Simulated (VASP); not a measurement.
# A slab model of a single sheet of MoS2, part 2 of 2

Aim: model a single sheet of MoS2 by a slab and find how far its highest filled level lies below the vacuum.

VASP 6.6.1; PBE with D3(BJ), no spin polarisation; plane waves and PAW (S, Mo).

So far. Step 2 (Surface relaxation): The run ended after 2 ionic steps, 0.000 eV below its first step, once the forces on the free atoms met EDIFFG = -0.03.

### 3. Vacuum level and density of states

A static run writes the electrostatic potential without exchange and correlation (LVHAR), which is flat in the vacuum and gives the level to count from. The dipole correction cancels the field that unlike faces would set up across the vacuum.

INCAR reads:

```
SYSTEM = MoS2
PREC = Normal
ENCUT = 300
EDIFF = 1E-06
NELM = 120
ISMEAR = 0
SIGMA = 0.05
LREAL = .FALSE.
ALGO = Fast
GGA = PE
IVDW = 12
NBANDS = 22
LASPH = .TRUE.
LORBIT = 11
LWAVE = .FALSE.
LCHARG = .TRUE.
IDIPOL = 3
LDIPOL = .TRUE.
DIPOL = 0.5 0.5 0.5
LVHAR = .TRUE.
LVACPOTAV = .TRUE.
LELF = .TRUE.
NEDOS = 1500
```

POSCAR reads:

```
MoS2
1.0
    3.1690000000      0.0000000000      0.0000000000
   -1.5845000000      2.7444345050      0.0000000000
    0.0000000000      0.0000000000     18.1302960000
S Mo
2 1
Direct
    0.6666666670      0.3333333330      0.5862465663
    0.6666666670      0.3333333330      0.4137534337
    0.3333333330      0.6666666670      0.5000000000
```

KPOINTS reads:

```
Automatic mesh
0
Gamma
9 9 1
0 0 0
```

KPOINTS_OPT reads:

```
Line mode
14
Line-mode
Reciprocal
  0.00000000   0.00000000   0.00000000 GAMMA
  0.50000000   0.00000000   0.00000000 M

  0.50000000   0.00000000   0.00000000 M
  0.33333333   0.33333333   0.00000000 K

  0.33333333   0.33333333   0.00000000 K
  0.00000000   0.00000000   0.00000000 GAMMA
```

The projector-augmented-wave data sets are S and Mo (PBE family, release 64).

Started as:

```
mpirun -np 2 vasp_std
```

Output:

```text
[banner, memory and clock lines left out]
running    2 mpi-ranks, on    1 nodes
 distrk:  each k-point on    2 cores,    1 groups
 distr:  one band on    1 cores,    2 groups

 POSCAR found type information on POSCAR S Mo
 POSCAR found :  2 types and       3 ions
 LDA part: xc-table for (Slater+PW92), standard interpolation
 POSCAR, INCAR and KPOINTS ok, starting setup
 FFT: planning ... GRIDC
 FFT: planning ... GRID_SOFT
 FFT: planning ... GRID
 WAVECAR not read
 entering main loop
       N       E                     dE             d eps       ncg     rms          rms(c)
DAV:   1     0.818323598463E+02    0.81832E+02   -0.47845E+03   528   0.404E+02
DAV:   2    -0.152087763725E+02   -0.97041E+02   -0.91511E+02   698   0.120E+02
DAV:   3    -0.231997914005E+02   -0.79910E+01   -0.78793E+01   662   0.375E+01
DAV:   4    -0.233514781364E+02   -0.15169E+00   -0.15158E+00   734   0.603E+00
DAV:   5    -0.233554425717E+02   -0.39644E-02   -0.39643E-02   686   0.910E-01    0.264E+01
RMM:   6    -0.221914665350E+02    0.11640E+01   -0.29174E+00   598   0.638E+00    0.969E+00
RMM:   7    -0.219911712874E+02    0.20030E+00   -0.72314E-01   561   0.342E+00    0.754E+00
RMM:   8    -0.217963546802E+02    0.19482E+00   -0.41078E-01   625   0.260E+00    0.120E+00
RMM:   9    -0.217850768233E+02    0.11278E-01   -0.38809E-02   692   0.110E+00    0.397E-01
RMM:  10    -0.217846158672E+02    0.46096E-03   -0.65067E-03   709   0.384E-01    0.229E-01
RMM:  11    -0.217844000927E+02    0.21577E-03   -0.11717E-03   677   0.172E-01    0.127E-01
RMM:  12    -0.217843110359E+02    0.89057E-04   -0.43792E-04   696   0.929E-02    0.236E-02
RMM:  13    -0.217844491820E+02   -0.13815E-03   -0.18624E-04   710   0.577E-02    0.624E-02
RMM:  14    -0.217845151904E+02   -0.66008E-04   -0.78324E-05   726   0.367E-02    0.139E-02
RMM:  15    -0.217845480467E+02   -0.32856E-04   -0.15788E-05   745   0.175E-02    0.643E-03
RMM:  16    -0.217845867443E+02   -0.38698E-04   -0.12551E-05   724   0.118E-02    0.796E-03
RMM:  17    -0.217846253365E+02   -0.38592E-04   -0.38845E-06   701   0.790E-03    0.230E-03
RMM:  18    -0.217846516415E+02   -0.26305E-04   -0.16901E-06   632   0.452E-03    0.394E-03
RMM:  19    -0.217846689607E+02   -0.17319E-04   -0.12015E-06   624   0.429E-03    0.984E-04
RMM:  20    -0.217846718543E+02   -0.28936E-05   -0.18468E-07   593   0.185E-03    0.754E-04
RMM:  21    -0.217846732759E+02   -0.14216E-05   -0.32457E-08   518   0.889E-04    0.939E-04
RMM:  22    -0.217846737664E+02   -0.49051E-06   -0.97885E-09   471   0.706E-04
|                                                                             |
|           W    W    AA    RRRRR   N    N  II  N    N   GGGG   !!!           |
|           W    W   A  A   R    R  NN   N  II  NN   N  G    G  !!!           |
|           W    W  A    A  R    R  N N  N  II  N N  N  G       !!!           |
|           W WW W  AAAAAA  RRRRR   N  N N  II  N  N N  G  GGG   !            |
|           WW  WW  A    A  R   R   N   NN  II  N   NN  G    G                |
|           W    W  A    A  R    R  N    N  II  N    N   GGGG   !!!           |
|                                                                             |
|     Did not find any points to average over, which means that no vacuum     |
|     field-free region was found. Please increase the size of  your cell     |
|     in the dimension of the dipole correction to obtain accurate            |
|     workfunction values.                                                    |
|                                                                             |

   1 F= -.22735209E+02 E0= -.22735209E+02  d E =-.211207E-10
 Start KPOINTS_OPT (optional k-point list driver)
k-point batch [1-12\42]
       N       E                     dE             ncg
DAV:   1    -0.341979325472E+03   -0.26432E+04      536
DAV:   2    -0.142990644824E+04   -0.10879E+04      648
DAV:   3    -0.152278544238E+04   -0.92879E+02      660
DAV:   4    -0.152447792561E+04   -0.16925E+01      698
DAV:   5    -0.152451635794E+04   -0.38432E-01      684
DAV:   6    -0.152451802241E+04   -0.16645E-02      738
DAV:   7    -0.152451807385E+04   -0.51440E-04      680
DAV:   8    -0.152451807654E+04   -0.26948E-05      546
DAV:   9    -0.152451807664E+04   -0.95745E-07      474
[...]
k-point batch [37-42\42]
       N       E                     dE             ncg
DAV:   1     0.218295019665E+04   -0.55143E+03      272
DAV:   2     0.165345149201E+04   -0.52950E+03      306
DAV:   3     0.160534749411E+04   -0.48104E+02      330
DAV:   4     0.160447980033E+04   -0.86769E+00      326
DAV:   5     0.160445191874E+04   -0.27882E-01      344
DAV:   6     0.160445054041E+04   -0.13783E-02      376
DAV:   7     0.160445051211E+04   -0.28297E-04      344
DAV:   8     0.160445051041E+04   -0.17010E-05      276
DAV:   9     0.160445051036E+04   -0.47952E-07      240
```

The job ended after 12 s (2 MPI ranks of AMD EPYC 9R45, shared host; peak memory 0.26 GiB; 24 s of CPU time).

From OUTCAR (step 3):

```text
The static configuration has the point symmetry D_3h.

 Found     12 irreducible k-points:

   k-points           NKPTS =     12   k-points in BZ     NKDIM =     12   number of bands    NBANDS=     22

   NELECT =      18.0000    total number of electrons

 dipolmoment           0.000000      0.000000      0.000000 electrons x Angstroem

 E-fermi :  -1.9587

 k-point     1 :       0.0000    0.0000    0.0000
  band No.  band energies     occupation
    ...
      5      -4.7581      2.00000
      6      -3.9457      2.00000
      7      -3.6301      2.00000
      8      -3.6301      2.00000
      9      -2.2163      2.00000
     10       0.6620      0.00000
     11       0.6620      0.00000
     12       0.8875      0.00000
     13       0.8875      0.00000
     14       3.2034      0.00000
    ...

 k-point     2 :       0.1111   -0.0000    0.0000
  band No.  band energies     occupation
    ...
      5      -4.6327      2.00000
      6      -4.5654      2.00000
      7      -3.9102      2.00000
      8      -3.2417      2.00000
      9      -2.3126      2.00000
     10       0.4371      0.00000
     11       0.4613      0.00000
     12       0.6896      0.00000
     13       0.9580      0.00000
     14       3.4943      0.00000
    ...

 Edisp (eV)   -0.95054

  Total      -0.66523    -0.66523    -0.23363     0.00000    -0.00000     0.00000
  in kB      -6.75934    -6.75934    -2.37386     0.00000    -0.00000     0.00000
  external pressure =       -5.30 kB  Pullay stress =        0.00 kB

 POSITION                                       TOTAL-FORCE (eV/Angst)
 -----------------------------------------------------------------------------------
      1.58450      0.91481     10.62882         0.000000      0.000000     -0.008560
      1.58450      0.91481      7.50147         0.000000     -0.000000      0.008560
     -0.00000      1.82962      9.06515        -0.000000      0.000000      0.000000
 -----------------------------------------------------------------------------------
    total drift:                               -0.000005      0.000003      0.000000

  FREE ENERGIE OF THE ION-ELECTRON SYSTEM (eV)
  ---------------------------------------------------
  free  energy   TOTEN  =       -22.7352091480 eV

  energy  without entropy=      -22.7352091479  energy(sigma->0) =      -22.73520915

 vacuum level on the upper side and lower side of the slab         3.752         3.752

 total charge
# of ion       s       p       d       tot
------------------------------------------
    1        1.364   2.340   0.000   3.704
    2        1.364   2.340   0.000   3.704
    3        0.420   0.608   4.448   5.476
--------------------------------------------------
tot          3.148   5.287   4.448  12.883

[... 7 parts as in an earlier step ...]

[... 5 further parts left out ...]
```

This step gave:

```
electronic cycles                                 : 22
Fermi energy                                      : -1.959 eV
least gap on mesh and path                        : 1.719 eV
least direct gap on mesh and path                 : 1.719 eV
vacuum levels                                     : 3.752, 3.752 eV
ionisation potentials of the upper and lower face : 5.919, 5.919 eV
electron affinities of the upper and lower face   : 4.200, 4.200 eV
```

Electronic bands along the path, in eV, zero at the valence-band top; v1 is the highest filled band, c1 the lowest empty one:

| point | v4 | v3 | v2 | v1 | c1 | c2 | c3 | c4 |
| --- | --- | --- | --- | --- | --- | --- | --- | --- |
| Γ | -1.78 | -1.46 | -1.46 | -0.05 | 2.83 | 2.83 | 3.05 | 3.05 |
| 0.46 of the way | -2.36 | -1.85 | -1.25 | -0.64 | 2.17 | 2.45 | 2.84 | 3.73 |
| M | -3.15 | -1.89 | -0.91 | -0.64 | 2.25 | 2.77 | 3.96 | 4.32 |
| 0.46 of the way | -3.16 | -2.20 | -1.89 | -0.32 | 2.19 | 3.01 | 3.57 | 4.41 |
| K | -3.57 | -2.90 | -2.18 | 0.00 | 1.72 | 3.04 | 3.56 | 4.94 |
| 0.46 of the way | -3.27 | -2.02 | -1.11 | -0.80 | 1.95 | 2.52 | 2.78 | 4.30 |
| Γ | -1.78 | -1.46 | -1.46 | -0.05 | 2.83 | 2.83 | 3.05 | 3.05 |

Of the projections kept (S, Mo), the largest for each band there; the rest of the weight can lie on other orbitals:

| point | v4 | v3 | v2 | v1 | c1 | c2 | c3 | c4 |
| --- | --- | --- | --- | --- | --- | --- | --- | --- |
| Γ | S 0.90 | Mo 0.65 | Mo 0.65 | Mo 0.81 | S 0.52 | S 0.52 | S 0.60 | S 0.60 |
| M | Mo 0.60 | S 0.70 | S 0.78 | Mo 0.73 | Mo 0.96 | Mo 0.91 | Mo 0.64 | Mo 0.60 |
| K | S 0.59 | S 0.80 | S 0.60 | Mo 0.85 | Mo 0.92 | Mo 0.78 | Mo 0.80 | Mo 0.70 |
| Γ | S 0.90 | Mo 0.65 | Mo 0.65 | Mo 0.81 | S 0.52 | S 0.52 | S 0.60 | S 0.60 |

The density of states has structure finer than the step of the table below, so its rows give means over 1 eV, whole bins alone (the curve runs from -12.0 to 9.63 eV). Peaks (eV: height): total -3.8: 8.68, -1.8: 9.00, 8.2: 8.54, 9.2: 8.08; S s -3.8: 0.379, 2.9: 0.162, 8.2: 0.220, 8.6: 0.237; S p -5.1: 2.34, -3.8: 2.83, -3.1: 2.52, -1.8: 3.53; Mo s -3.8: 0.535, 7.2: 0.431, 8.6: 0.441, 8.9: 0.574; Mo p -3.8: 0.322, -1.8: 0.491, 8.6: 0.503, 8.9: 0.277.

Means over bins of 0.077 eV. Density of states against energy, zero at the valence-band top; means over each step; values in states/eV/cell:

| energy (eV) | total | S s | S p | Mo s | Mo p | Mo d |
| --- | --- | --- | --- | --- | --- | --- |
| -7 | 0 | 0 | 0 | 0 | 0 | 0 |
| -6 | 0.356 | 0.00480 | 0.111 | 0.0401 | 0.00821 | 0.0510 |
| -5 | 2.68 | 0.0288 | 0.849 | 0.105 | 0.0755 | 0.678 |
| -4 | 2.27 | 0.0934 | 0.732 | 0.116 | 0.0871 | 0.506 |
| -3 | 2.55 | 0.0192 | 0.889 | 0.0190 | 0.0764 | 0.838 |
| -2 | 2.89 | 0.0342 | 1.12 | 0.0126 | 0.114 | 0.815 |
| -1 | 2.40 | 0.0210 | 0.796 | 0.0105 | 0.112 | 0.826 |
| 0 | 0.795 | 0.00371 | 0.127 | 0.00705 | 0.0117 | 0.486 |
| 1 | 0 | 0 | 0 | 0 | 0 | 0 |
| 2 | 2.38 | 0.0139 | 0.372 | 0.0167 | 0.0243 | 1.49 |
| 3 | 3.32 | 0.0567 | 0.609 | 0.0171 | 0.0323 | 1.87 |
| 4 | 1.83 | 0.0347 | 0.486 | 0 | 0.00557 | 0.854 |
| 5 | 0.466 | 0.0219 | 0.0928 | 6.5e-4 | 5.3e-4 | 0.242 |
| 6 | 1.04 | 0.0112 | 0.0307 | 0.0593 | 0.0138 | 0.0321 |
| 7 | 2.15 | 0.0320 | 0.0765 | 0.123 | 0.0719 | 0.0930 |
| 8 | 2.32 | 0.0473 | 0.0872 | 0.104 | 0.0670 | 0.0614 |
| 9 | 3.37 | 0.0656 | 0.176 | 0.132 | 0.129 | 0.144 |

Zero at the Fermi level. Table of planar average of the electrostatic potential by height:

| height (Å) | planar average of the electrostatic potential (eV) |
| --- | --- |
| 0.0 | 5.71 |
| 0.5 | 5.71 |
| 1.0 | 5.71 |
| 1.5 | 5.71 |
| 2.0 | 5.71 |
| 2.5 | 5.71 |
| 3.0 | 5.71 |
| 3.5 | 5.71 |
| 4.0 | 5.71 |
| 4.5 | 5.71 |
| 5.0 | 5.69 |
| 5.5 | 5.62 |
| 6.0 | 5.26 |
| 6.5 | 3.51 |
| 7.0 | -5.28 |
| 7.5 | -14.3 |
| 8.0 | -8.43 |
| 8.5 | -5.91 |
| 9.0 | -8.40 |
| 9.5 | -6.75 |
| 10.0 | -6.39 |
| 10.5 | -13.9 |
| 11.0 | -8.78 |
| 11.5 | 2.46 |
| 12.0 | 5.03 |
| 12.5 | 5.57 |
| 13.0 | 5.68 |
| 13.5 | 5.71 |
| 14.0 | 5.71 |
| 14.5 | 5.71 |
| 15.0 | 5.71 |
| 15.5 | 5.71 |
| 16.0 | 5.71 |
| 16.5 | 5.71 |
| 17.0 | 5.71 |
| 17.5 | 5.71 |
| 18.0 | 5.71 |

Density of states in the PAW spheres, an atom over height of the layer and energy from the Fermi level.

Values in states/eV, 22 rows by 3 columns, each cell a mean:
```
0.00 0.00 0.00
0.00 0.05 0.00
0.12 0.91 0.12
0.21 1.42 0.21
0.52 0.98 0.52
0.38 0.33 0.38
0.94 1.21 0.94
0.35 0.74 0.35
0.26 0.70 0.26
0.62 1.22 0.62
0.49 1.00 0.49
0.57 0.99 0.57
0.45 0.77 0.45
0.19 0.31 0.19
0.41 0.76 0.41
0.52 1.09 0.52
0.20 0.37 0.20
0.00 0.00 0.00
0.00 0.00 0.00
0.00 0.00 0.00
0.00 0.00 0.00
0.00 0.00 0.00
```
Columns: height of the layer (Å) from 7.5 to 10.6; rows upwards: energy from the Fermi level (eV) from -7.9 to 0.5.

Electrostatic potential energy in the ca plane at fractional y = 0.333, with atoms of S within 0.2 Å of it. With pseudopotentials it is smooth inside the atoms' cores, unlike the true potential.

Ten even steps from '0' (-66 eV) to '9' (4 eV), each cell a mean:
```
99999999999999999757888886589999999999999999
99999999999999997101799840049999999999999999
99999999999999996000699830028999999999999999
99999999999999997202799850059999999999999999
99999999999999999767888887689999999999999999
99999999999999999999877889999999999999999999
99999999999999999999877889999999999999999999
99999999999999999999887889999999999999999999
```
Columns run along c (18.1 Å; values clipped at the 3rd and 97th percentile), rows up along a (3.2 Å). Atoms in or near the plane, at fractional coordinates: S at (0.59, 0.67), S at (0.41, 0.67).

ELF in the ca plane at fractional y = 0.333, with atoms of S within 0.2 Å of it. It is the smooth field of the valence electrons, not physical close to the nuclei.

Ten even steps from '0' (0.00) to '9' (0.94), each cell a mean:
```
00000000000013578888632478898642000000000000
00000000000003799867742576799863000000000000
00000000000013899845742574599863000000000000
00000000000023799977732587799862000000000000
00000000000003468888622478887522000000000000
00000000000000013454211234432100000000000000
00000000000010000122111112210000000000000000
00000000000001124565322246553100000000000000
```
Columns run along c (18.1 Å), rows up along a (3.2 Å). Atoms in or near the plane, at fractional coordinates: S at (0.59, 0.67), S at (0.41, 0.67).

Valence density in the ca plane at fractional y = 0.333, with atoms of S within 0.2 Å of it. It is the smooth field of the valence electrons, not physical close to the nuclei.

Values in units of 1e-1 e/Å³, 5 rows by 16 columns, each cell a mean:
```
0.0 0.0 0.0 0.0 0.0 1.3 8.3 5.7 4.5 9.0 2.2 0.1 0.0 0.0 0.0 0.0
0.0 0.0 0.0 0.0 0.0 2.3 7.2 6.9 5.6 7.1 4.0 0.1 0.0 0.0 0.0 0.0
0.0 0.0 0.0 0.0 0.0 1.3 8.3 5.8 4.6 8.9 2.3 0.1 0.0 0.0 0.0 0.0
0.0 0.0 0.0 0.0 0.0 0.3 2.3 3.3 3.4 2.7 0.5 0.0 0.0 0.0 0.0 0.0
0.0 0.0 0.0 0.0 0.0 0.3 2.2 3.2 3.4 2.5 0.5 0.0 0.0 0.0 0.0 0.0
```
Columns run along c (18.1 Å), rows up along a (3.2 Å). Atoms in or near the plane, at fractional coordinates: S at (0.59, 0.67), S at (0.41, 0.67).

The map of layer states is cut here 0.5 eV above the Fermi level, so it leaves out the states above that.

The vacuum level lies 5.92 eV above the highest filled level at the upper face; both faces agree, as the slab has next to no dipole.

The program found no field-free point at its default tolerance, but its printed level agrees with the flat part of the planar average.

### 4. Derived quantities

This step: slab, PBE + D3(BJ); plane waves and PAW (VASP 6.6.1).

No new run; the numbers come from the runs before.

This step gave:

* ionisation potential at the upper face: 5.919 eV

### 5. Outcome

| Property | Result |
| --- | --- |
| ionisation potential of the clean slab | 5.92 eV |

**Reading.** The ionisation potential is 5.92 eV at both faces. The atoms hardly moved within the symmetry of the start. Semilocal band edges put the ionisation potential too low and the gap too small. The cell in the plane was kept as given and was not relaxed here. The slab has a gap, so the level below the vacuum is counted from the highest filled level.

[Lines on the potential files, build, host, timing and source positions are cut from VASP's logs without a mark.]

[Logs are printed without paths, hosts, clocks, repeated set-up lines and the standing remarks that a program may print on its own settings, such as how far it seeks lower states.]

[Hosts, paths, dates, database ids (printed as entryN), source tags and the programs' standing remarks are cut or masked in the printed files.]

[Runs that stopped without an error message from VASP are left out.]

[In band tables of VASP the shares of atoms and orbitals are scaled to a sum of 1 inside the atoms' spheres.]
